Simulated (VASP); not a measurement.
# Li3Ga2 (R-3m) in VASP: further runs

Li3Ga2 is run at these levels: r2SCAN; tasks: single point.

Program: VASP 6.6.1. These are calculated values, not measurements. Logs are shortened: lines on timing, memory, paths and dates and some standing lists are left out, and cuts for length are marked.

## Step 1: The cell of the first run

The structure is trigonal, space group R-3m (No. 166). Conventional cell: a = 4.327 Å, b = 4.327 Å, c = 13.774 Å, α = 90.00°, β = 90.00°, γ = 120.00°. Li (site symmetry 3m) has 7 Li at 2.65 to 3.17 Å and 7 Ga at 2.65 to 3.06 Å within 3.5 Å. Within 3.5 Å of Li (site symmetry -3m) lie 6 Li at 2.68 Å and 8 Ga at 2.74 to 3.11 Å. Within 3.5 Å of Ga (site symmetry 3m) lie 3 Ga at 2.65 Å and 11 Li at 2.65 to 3.11 Å.

## Step 2: Single point, r2SCAN

Input file POSCAR:

```
Li3Ga2
1.0
    2.1633930835      1.2490355791      4.5914261740
   -2.1633930835      1.2490355791      4.5914261740
    0.0000000000     -2.4980711582      4.5914261740
Li Ga
3 2
Direct
    0.4039651310      0.4039651310      0.4039651310
    0.5960348690      0.5960348690      0.5960348690
    0.0000000000      0.0000000000      0.0000000000
    0.8013271132      0.8013271132      0.8013271132
    0.1986728868      0.1986728868      0.1986728868
```

Input file INCAR.step1:

```
SYSTEM = Li3Ga2
ALGO = Normal ; EDIFF = 1E-4
ENCUT = 520 ; GGA = PE
ISMEAR = 0 ; LASPH = .True.
LCHARG = .False. ; LREAL = .False.
LWAVE = .True. ; NBANDS = 26
NELM = 60 ; PREC = Accurate
SIGMA = 0.1
```

Input file INCAR.step2:

```
SYSTEM = Li3Ga2
ALGO = Normal ; EDIFF = 1E-7
ENCUT = 520 ; ISIF = 2
ISMEAR = 0 ; ISTART = 1
LASPH = .True. ; LCHARG = .False.
LMIXTAU = .True. ; LREAL = .False.
LWAVE = .False. ; METAGGA = R2SCAN
NBANDS = 26 ; NELM = 60
PREC = Accurate ; SIGMA = 0.1
```

Input file KPOINTS:

```
k-points
0
Gamma
  12 12 12
  0 0 0
```

Potentials or basis: VASP PAW PBE potentials, release 64 (Li_sv, Ga_d).

Started as:

```
$ cat potpaw_PBE.64/Li_sv/POTCAR potpaw_PBE.64/Ga_d/POTCAR > POTCAR
$ cp INCAR.step1 INCAR
$ mpirun -np 1 vasp_std > vasp.out
$ cp INCAR.step2 INCAR
$ mpirun -np 1 vasp_std > vasp.out
```

OUTCAR:

```text
SYSTEM = Li3Ga2
   EDIFF = 1E-7
   ENCUT = 520
   ISIF = 2
   ISMEAR = 0
   ISTART = 1
   LASPH = .True.
   LREAL = .False.
   METAGGA = R2SCAN
   NELM = 60
   PREC = Accurate

 ion  position               nearest neighbor table
   1  0.404  0.404  0.404-   4 2.65   4 2.65   4 2.65
   2  0.596  0.596  0.596-   5 2.65   5 2.65   5 2.65
   3  0.000  0.000  0.000-   4 2.74   5 2.74
   4  0.801  0.801  0.801-   5 2.65   5 2.65   5 2.65   1 2.65   1 2.65   1 2.65   3 2.74
   5  0.199  0.199  0.199-   4 2.65   4 2.65   4 2.65   2 2.65   2 2.65   2 2.65   3 2.74

  LATTYP: Found a trigonal (rhomboedric) cell.
 ALAT       =     5.2270023745
 COS(alpha) =     0.6573935975

  Lattice vectors:

 A1 = (   2.1633930835,   1.2490355791,   4.5914261740)
 A2 = (  -2.1633930835,   1.2490355791,   4.5914261740)
 A3 = (   0.0000000000,  -2.4980711582,   4.5914261740)

Analysis of symmetry for initial positions (statically):
=====================================================================
 Subroutine PRICEL returns:
 Original cell was already a primitive cell.

 Routine SETGRP: Setting up the symmetry group for a
 trigonal (rhombohedral) supercell.

 Subroutine GETGRP returns: Found 12 space group operations
 (whereof 12 operations were pure point group operations)
 out of a pool of 12 trial point group operations.

The static configuration has the point symmetry D_3d.

Analysis of symmetry for dynamics (positions and initial velocities):
=====================================================================
 Subroutine PRICEL returns:
 Original cell was already a primitive cell.

 Routine SETGRP: Setting up the symmetry group for a
 trigonal (rhombohedral) supercell.

 Subroutine GETGRP returns: Found 12 space group operations
 (whereof 12 operations were pure point group operations)
 out of a pool of 12 trial point group operations.

The dynamic configuration has the point symmetry D_3d.

 Subroutine INISYM returns: Found 12 space group operations
 (whereof 12 operations are pure point group operations),
 and found     1 'primitive' translations

----------------------------------------------------------------------------------------

                                     Primitive cell

  volume of cell :      74.4405

  direct lattice vectors                    reciprocal lattice vectors
     2.163393083  1.249035579  4.591426174     0.231118424  0.133436284  0.072599084
    -2.163393083  1.249035579  4.591426174    -0.231118424  0.133436284  0.072599084
[... 94 lines left out ...]
   NSW    =      0    number of steps for IOM
   IBRION =     -1    ionic relax: 0-MD 1-quasi-New 2-CG
   NFREE  =      0    steps in history (QN), initial steepest desc. (CG)
   ISIF   =      2    stress and relaxation
   ISYM   =      2    0-nonsym 1-usesym 2-fastsym
   POTIM  = 0.5000    time-step for ionic-motion
   TEBEG  =    0.0;   TEEND  =   0.0 temperature during run
   PSTRESS=    0.0 pullay stress
   NELECT =      35.0000    total number of electrons
   NUPDOWN=      -1.0000    fix difference up-down
   EMIN   =  10.00;   EMAX   =-10.00  energy-range for DOS
   EFERMI =   0.00;   METHOD = LEGACY
   ISMEAR =     0;   SIGMA  =   0.10  broadening in eV -4-tet -1-fermi 0-gaus
   EFERMI_NEDOS =   21; number of points for ismear=-14 and -15
   IALGO  =     38    algorithm
   IMIX   =      4    mixing-type and parameters
     AMIX     =   0.40;   BMIX     =  1.00
     AMIX_MAG =   1.60;   BMIX_MAG =  1.00
  volume/ion in A,a.u.               =      14.89       100.47
  Fermi-wavevector in a.u.,A,eV,Ry     =   1.272998  2.405618 22.048575  1.620525
  Thomas-Fermi vector in A             =   2.405846
   LORBIT       =      0    0 simple, 1 ext, 2 COOP (PROOUT), +10 PAW based schemes
   METAGGA = R2SCAN    functional components
   LHFCALC =     F    Hartree Fock is set to
   AEXX    =    0.0000 exact exchange contribution
   IVDW    =     0    specifies the selected vdW correction
   LEPSILON=     F    determine dielectric tensor
   LRPA    =     F    only Hartree local field effects (RPA)
 non-spin polarized calculation
 Gauss-broadening in eV      SIGMA  =   0.10
  energy-cutoff  :      520.00
  volume of cell :       74.44
 maximum number of plane-waves:      2024
   NGX = 19   NGY = 19   NGZ = 19

 number of electron      35.0000003 magnetization

 Free energy of the ion-electron system (eV)
  ---------------------------------------------------
  ext. energy  EPLUGINS =         0.00000000
  ---------------------------------------------------
  free energy    TOTEN  =       -31.88631921 eV

  energy without entropy =      -31.88263185  energy(sigma->0) =      -31.88447553

 E-fermi :   3.8902     XC(G=0): -10.4400

 val. band max:        3.8850159783   @ k =  -0.2500   0.4167   0.2500
 cond. band min:       3.8966011430   @ k =   0.1667   0.1667   0.0833
 fundamental gap:      0.0115851647
 Fermi energy:         3.8901925944

 k-point     1 :       0.0000    0.0000    0.0000
  band No.  band energies     occupation
      1     -44.2956      2.00000
      2     -43.9890      2.00000
      3     -43.9701      2.00000
      4     -11.3643      2.00000
      5     -11.3643      2.00000
      6     -11.3022      2.00000
[... 685 lines left out ...]
     25      12.5843      0.00000
     26      14.6080      0.00000

 [... further k-points ...]

------------------------ aborting loop because EDIFF is reached ----------------------------------------

  FORCE on cell =-STRESS in cart. coord.  units (eV):
  Direction    XX          YY          ZZ          XY          YZ          ZX
  --------------------------------------------------------------------------------------
  -------------------------------------------------------------------------------------
  Total       -0.1178875     -0.1178875     -0.1941183      0.0000000     -0.0000000      0.0000000
  in kB       -2.5372839     -2.5372839     -4.1779946      0.0000000     -0.0000000      0.0000000
  external PRESSURE =      -3.0841875 kB  Pullay stress =       0.0000000 kB

 VOLUME and BASIS-vectors are now :
 -----------------------------------------------------------------------------
  energy-cutoff  :      520.00
  volume of cell :       74.44
      direct lattice vectors                 reciprocal lattice vectors
     2.163393083  1.249035579  4.591426174     0.231118424  0.133436284  0.072599084
    -2.163393083  1.249035579  4.591426174    -0.231118424  0.133436284  0.072599084
     0.000000000 -2.498071158  4.591426174     0.000000000 -0.266872569  0.072599084

 POSITION                                       TOTAL-FORCE (eV/Angst)
 -----------------------------------------------------------------------------------
      0.00000      0.00000      5.56433         0.000000     -0.000000      0.002017
      0.00000      0.00000      8.20995         0.000000     -0.000000     -0.002017
      0.00000      0.00000      0.00000         0.000000     -0.000000      0.000000
      0.00000      0.00000     11.03770         0.000000     -0.000000     -0.020954
      0.00000      0.00000      2.73658         0.000000      0.000000      0.020954
 -----------------------------------------------------------------------------------
    total drift:                               -0.000000     -0.000000      0.000000

  FREE ENERGIE OF THE ION-ELECTRON SYSTEM (eV)
  ---------------------------------------------------
  free  energy   TOTEN  =       -31.8863192148 eV

  energy  without entropy=      -31.8826318480  energy(sigma->0) =      -31.88447553
```

OUTCAR.step1:

```text
SYSTEM = Li3Ga2
   EDIFF = 1E-4
   ENCUT = 520
   GGA = PE
   ISMEAR = 0
[... 929 lines left out ...]
      0.00000      0.00000      8.20995         0.000000     -0.000000      0.037702
      0.00000      0.00000      0.00000         0.000000     -0.000000     -0.000000
      0.00000      0.00000     11.03770         0.000000      0.000000     -0.152719
      0.00000      0.00000      2.73658         0.000000      0.000000      0.152719
 -----------------------------------------------------------------------------------
    total drift:                               -0.000000     -0.000000      0.000000

  FREE ENERGIE OF THE ION-ELECTRON SYSTEM (eV)
  ---------------------------------------------------
  free  energy   TOTEN  =       -13.1747006671 eV

  energy  without entropy=      -13.1706981279  energy(sigma->0) =      -13.17269940
```

Run time: 54 min. Hardware: 1 thread of Intel Xeon 8259CL, shared host; peak memory 0.48 GiB.

What came out:

```yaml
Free_energy: -31.8863 eV
Largest_force: 0.021 eV/Å
Band_gap_on_the_k_mesh: zero (an odd number of electrons rules out a gap without spin polarisation)
```

Forces on the atoms (eV/Å):
```
Li   0.000  0.000  0.002
Li   0.000  0.000 -0.002
Li   0.000  0.000  0.000
Ga   0.000  0.000 -0.021
Ga   0.000  0.000  0.021
```

Caveat: the cutoff is under 1.25 times the usual one of these potentials, so pressure, stress and relaxed cells hold a basis-set (Pulay) error; the PAW data sets were made with another functional, which shifts forces and pressure a little.

## Step 3: Single point, r2SCAN (13.99 Å³/atom)

This run uses another cell than the first one, of 13.99 Å³/atom.

Input file POSCAR:

```
Li3Ga2
1.0
    2.1236306664      1.2260787369      4.4790752318
   -2.1236306664      1.2260787369      4.4790752318
    0.0000000000     -2.4521574738      4.4790752318
Li Ga
3 2
Direct
    0.4037070615      0.4037070615      0.4037070615
    0.5962929385      0.5962929385      0.5962929385
    0.0000000000      0.0000000000      0.0000000000
    0.8004528661      0.8004528661      0.8004528661
    0.1995471339      0.1995471339      0.1995471339
```

Input file INCAR.step1:

```
PREC = Accurate
ENCUT = 520
ISMEAR = 0
SIGMA = 0.1
LREAL = F
LASPH = T
NELM = 60
NBANDS = 26
GGA = PE
ALGO = Normal
EDIFF = 1E-4
LWAVE = T
LCHARG = F
```

Input file INCAR.step2:

```
PREC = Accurate
ENCUT = 520
EDIFF = 1E-7
ISMEAR = 0
SIGMA = 0.1
LREAL = F
LASPH = T
NELM = 60
ALGO = Normal
ISIF = 2
LWAVE = F
LCHARG = F
METAGGA = R2SCAN
LMIXTAU = T
NBANDS = 26
ISTART = 1
```

Input file KPOINTS:

```
regular mesh
0
Gamma
  12 12 12
```

Potentials or basis: VASP PAW PBE potentials, release 64 (Li_sv, Ga_d).

Started as:

```
$ cat potpaw_PBE.64/Li_sv/POTCAR potpaw_PBE.64/Ga_d/POTCAR > POTCAR
$ cp INCAR.step1 INCAR
$ mpirun -np 1 vasp_std > vasp.out
$ cp INCAR.step2 INCAR
$ mpirun -np 1 vasp_std > vasp.out
```

Wall time 55 min (1 thread of Oxide Virtual Turin-like, shared host); peak memory 0.43 GiB.

It converged, with:

- Free energy: -31.8513 eV
- Largest force: 0.014 eV/Å
- Band gap on the k mesh: zero (an odd number of electrons rules out a gap without spin polarisation)

Forces in eV/Å, atoms in the order of the input:
```
Li   0.000  0.000  0.011
Li   0.000  0.000 -0.011
Li   0.000  0.000  0.000
Ga   0.000  0.000 -0.014
Ga   0.000  0.000  0.014
```

Levels at points of the mesh, in eV from the Fermi level:
| k point | band 13 | band 14 | band 15 | band 16 | band 17 | band 18 | band 19 | band 20 | band 21 | band 22 |
| --- | --- | --- | --- | --- | --- | --- | --- | --- | --- | --- |
| (0.00, 0.00, 0.00) | -14.94 | -9.84 | -2.27 | -0.80 | 0.63 | 0.63 | 1.87 | 2.79 | 2.79 | 5.08 |
| (0.50, 0.00, 0.00) | -14.90 | -7.76 | -6.38 | -2.19 | -1.23 | 1.23 | 1.61 | 1.67 | 2.34 | 4.53 |
| (0.50, 0.50, 0.00) | -14.90 | -7.72 | -5.81 | -2.76 | -2.22 | -1.79 | 1.69 | 6.31 | 6.54 | 7.06 |
| (0.50, 0.50, 0.50) | -14.95 | -9.46 | -5.18 | 0.51 | 0.51 | 1.77 | 1.77 | 2.20 | 4.62 | 6.28 |

Caveat: the cutoff is under 1.25 times the usual one of these potentials, so pressure, stress and relaxed cells hold a basis-set (Pulay) error; the PAW data sets were made with another functional, which shifts forces and pressure a little.

## Step 4: Single point, r2SCAN (14.44 Å³/atom)

This run uses another cell than the first one, of 14.44 Å³/atom.

Input file POSCAR:

```
Li3Ga2
1.0
    2.1436437733      1.2376333095      4.5361246533
   -2.1436437733      1.2376333095      4.5361246533
    0.0000000000     -2.4752666191      4.5361246532
Li Ga
3 2
Direct
    0.4036978835      0.4036978835      0.4036978835
    0.5963021165      0.5963021165      0.5963021165
    0.0000000000      0.0000000000      0.0000000000
    0.8010057684      0.8010057684      0.8010057684
    0.1989942316      0.1989942316      0.1989942316
```

Input file INCAR.step1:

```
PREC     = Accurate       # precision mode
ENCUT    = 520            # plane-wave cutoff, eV
ISMEAR   = 0              # smearing method
SIGMA    = 0.1            # smearing width, eV
LREAL    = False          # projectors in reciprocal space
LASPH    = True           # aspherical terms in the spheres
NELM     = 80             # most SCF steps
NBANDS   = 26             # bands
GGA      = PE             # functional
ALGO     = Normal         # electronic algorithm
EDIFF    = 1E-4           # SCF threshold, eV
LWAVE    = True           # write WAVECAR
LCHARG   = False          # write CHGCAR
```

Input file INCAR.step2:

```
PREC     = Accurate       # precision mode
ENCUT    = 520            # plane-wave cutoff, eV
EDIFF    = 1E-6           # SCF threshold, eV
ISMEAR   = 0              # smearing method
SIGMA    = 0.1            # smearing width, eV
LREAL    = False          # projectors in reciprocal space
LASPH    = True           # aspherical terms in the spheres
NELM     = 80             # most SCF steps
ALGO     = Normal         # electronic algorithm
ISIF     = 2              # what is computed and relaxed
LWAVE    = False          # write WAVECAR
LCHARG   = False          # write CHGCAR
METAGGA  = R2SCAN         # meta-GGA
LMIXTAU  = True         
NBANDS   = 26             # bands
ISTART   = 1
```

Input file KPOINTS:

```
Automatic mesh
0
Gamma
  12 12 12
```

Started as:

```
$ cat potpaw_PBE.64/Li_sv/POTCAR potpaw_PBE.64/Ga_d/POTCAR > POTCAR
$ cp INCAR.step1 INCAR
$ mpirun -np 1 vasp_std > vasp.out
$ cp INCAR.step2 INCAR
$ mpirun -np 1 vasp_std > vasp.out
```

It took 44 min on 1 thread of Oxide Virtual Turin-like, shared host; peak memory 0.43 GiB.

It converged, with:

```
Free energy            : -31.8794 eV
Largest force          : 0.018 eV/Å
Band gap on the k mesh : zero (an odd number of electrons rules out a gap without spin polarisation)
```

Forces in eV/Å, atoms in the order of the input:
```
Li   0.000  0.000 -0.018
Li   0.000  0.000  0.018
Li   0.000  0.000  0.000
Ga   0.000  0.000 -0.014
Ga   0.000  0.000  0.014
```

Levels at points of the mesh, in eV from the Fermi level:
```tsv
k point	band 13	band 14	band 15	band 16	band 17	band 18	band 19	band 20	band 21	band 22
(0.00, 0.00, 0.00)	-14.95	-9.72	-2.29	-0.79	0.61	0.61	1.71	2.74	2.74	5.01
(0.50, 0.00, 0.00)	-14.91	-7.68	-6.31	-2.14	-1.21	1.18	1.51	1.68	2.26	4.37
(0.50, 0.50, 0.00)	-14.91	-7.64	-5.77	-2.72	-2.17	-1.75	1.60	6.19	6.38	6.82
(0.50, 0.50, 0.50)	-14.96	-9.35	-5.10	0.48	0.48	1.77	1.77	1.99	4.50	6.17
```

Caveat: the cutoff is under 1.25 times the usual one of these potentials, so pressure, stress and relaxed cells hold a basis-set (Pulay) error; the PAW data sets were made with another functional, which shifts forces and pressure a little.

## Step 5: The runs side by side

| cell | gap on the mesh (eV) | largest force (eV/Å) |
| --- | --- | --- |
| a = 5.227 Å, angles 48.9°, 5 atoms, atomic positions A | none | 0.02 |
| a = 5.106 Å, angles 49.1°, 5 atoms, atomic positions B | none | 0.01 |
| a = 5.168 Å, angles 49.0°, 5 atoms, atomic positions C | none | 0.02 |

Alike in all rows: task single point; level r2SCAN; potentials or basis VASP PAW PBE potentials, release 64 (Li_sv, Ga_d); no spin polarisation; k mesh 12 × 12 × 12; cutoff (eV) 520; smearing gaussian 0.1 eV.

Caveats: the cutoff is under 1.25 times the usual one of these potentials, so pressure, stress and relaxed cells hold a basis-set (Pulay) error; the PAW data sets were made with another functional, which shifts forces and pressure a little.

Total energies depend on the potentials used, so only differences within one code and one set of settings carry meaning.
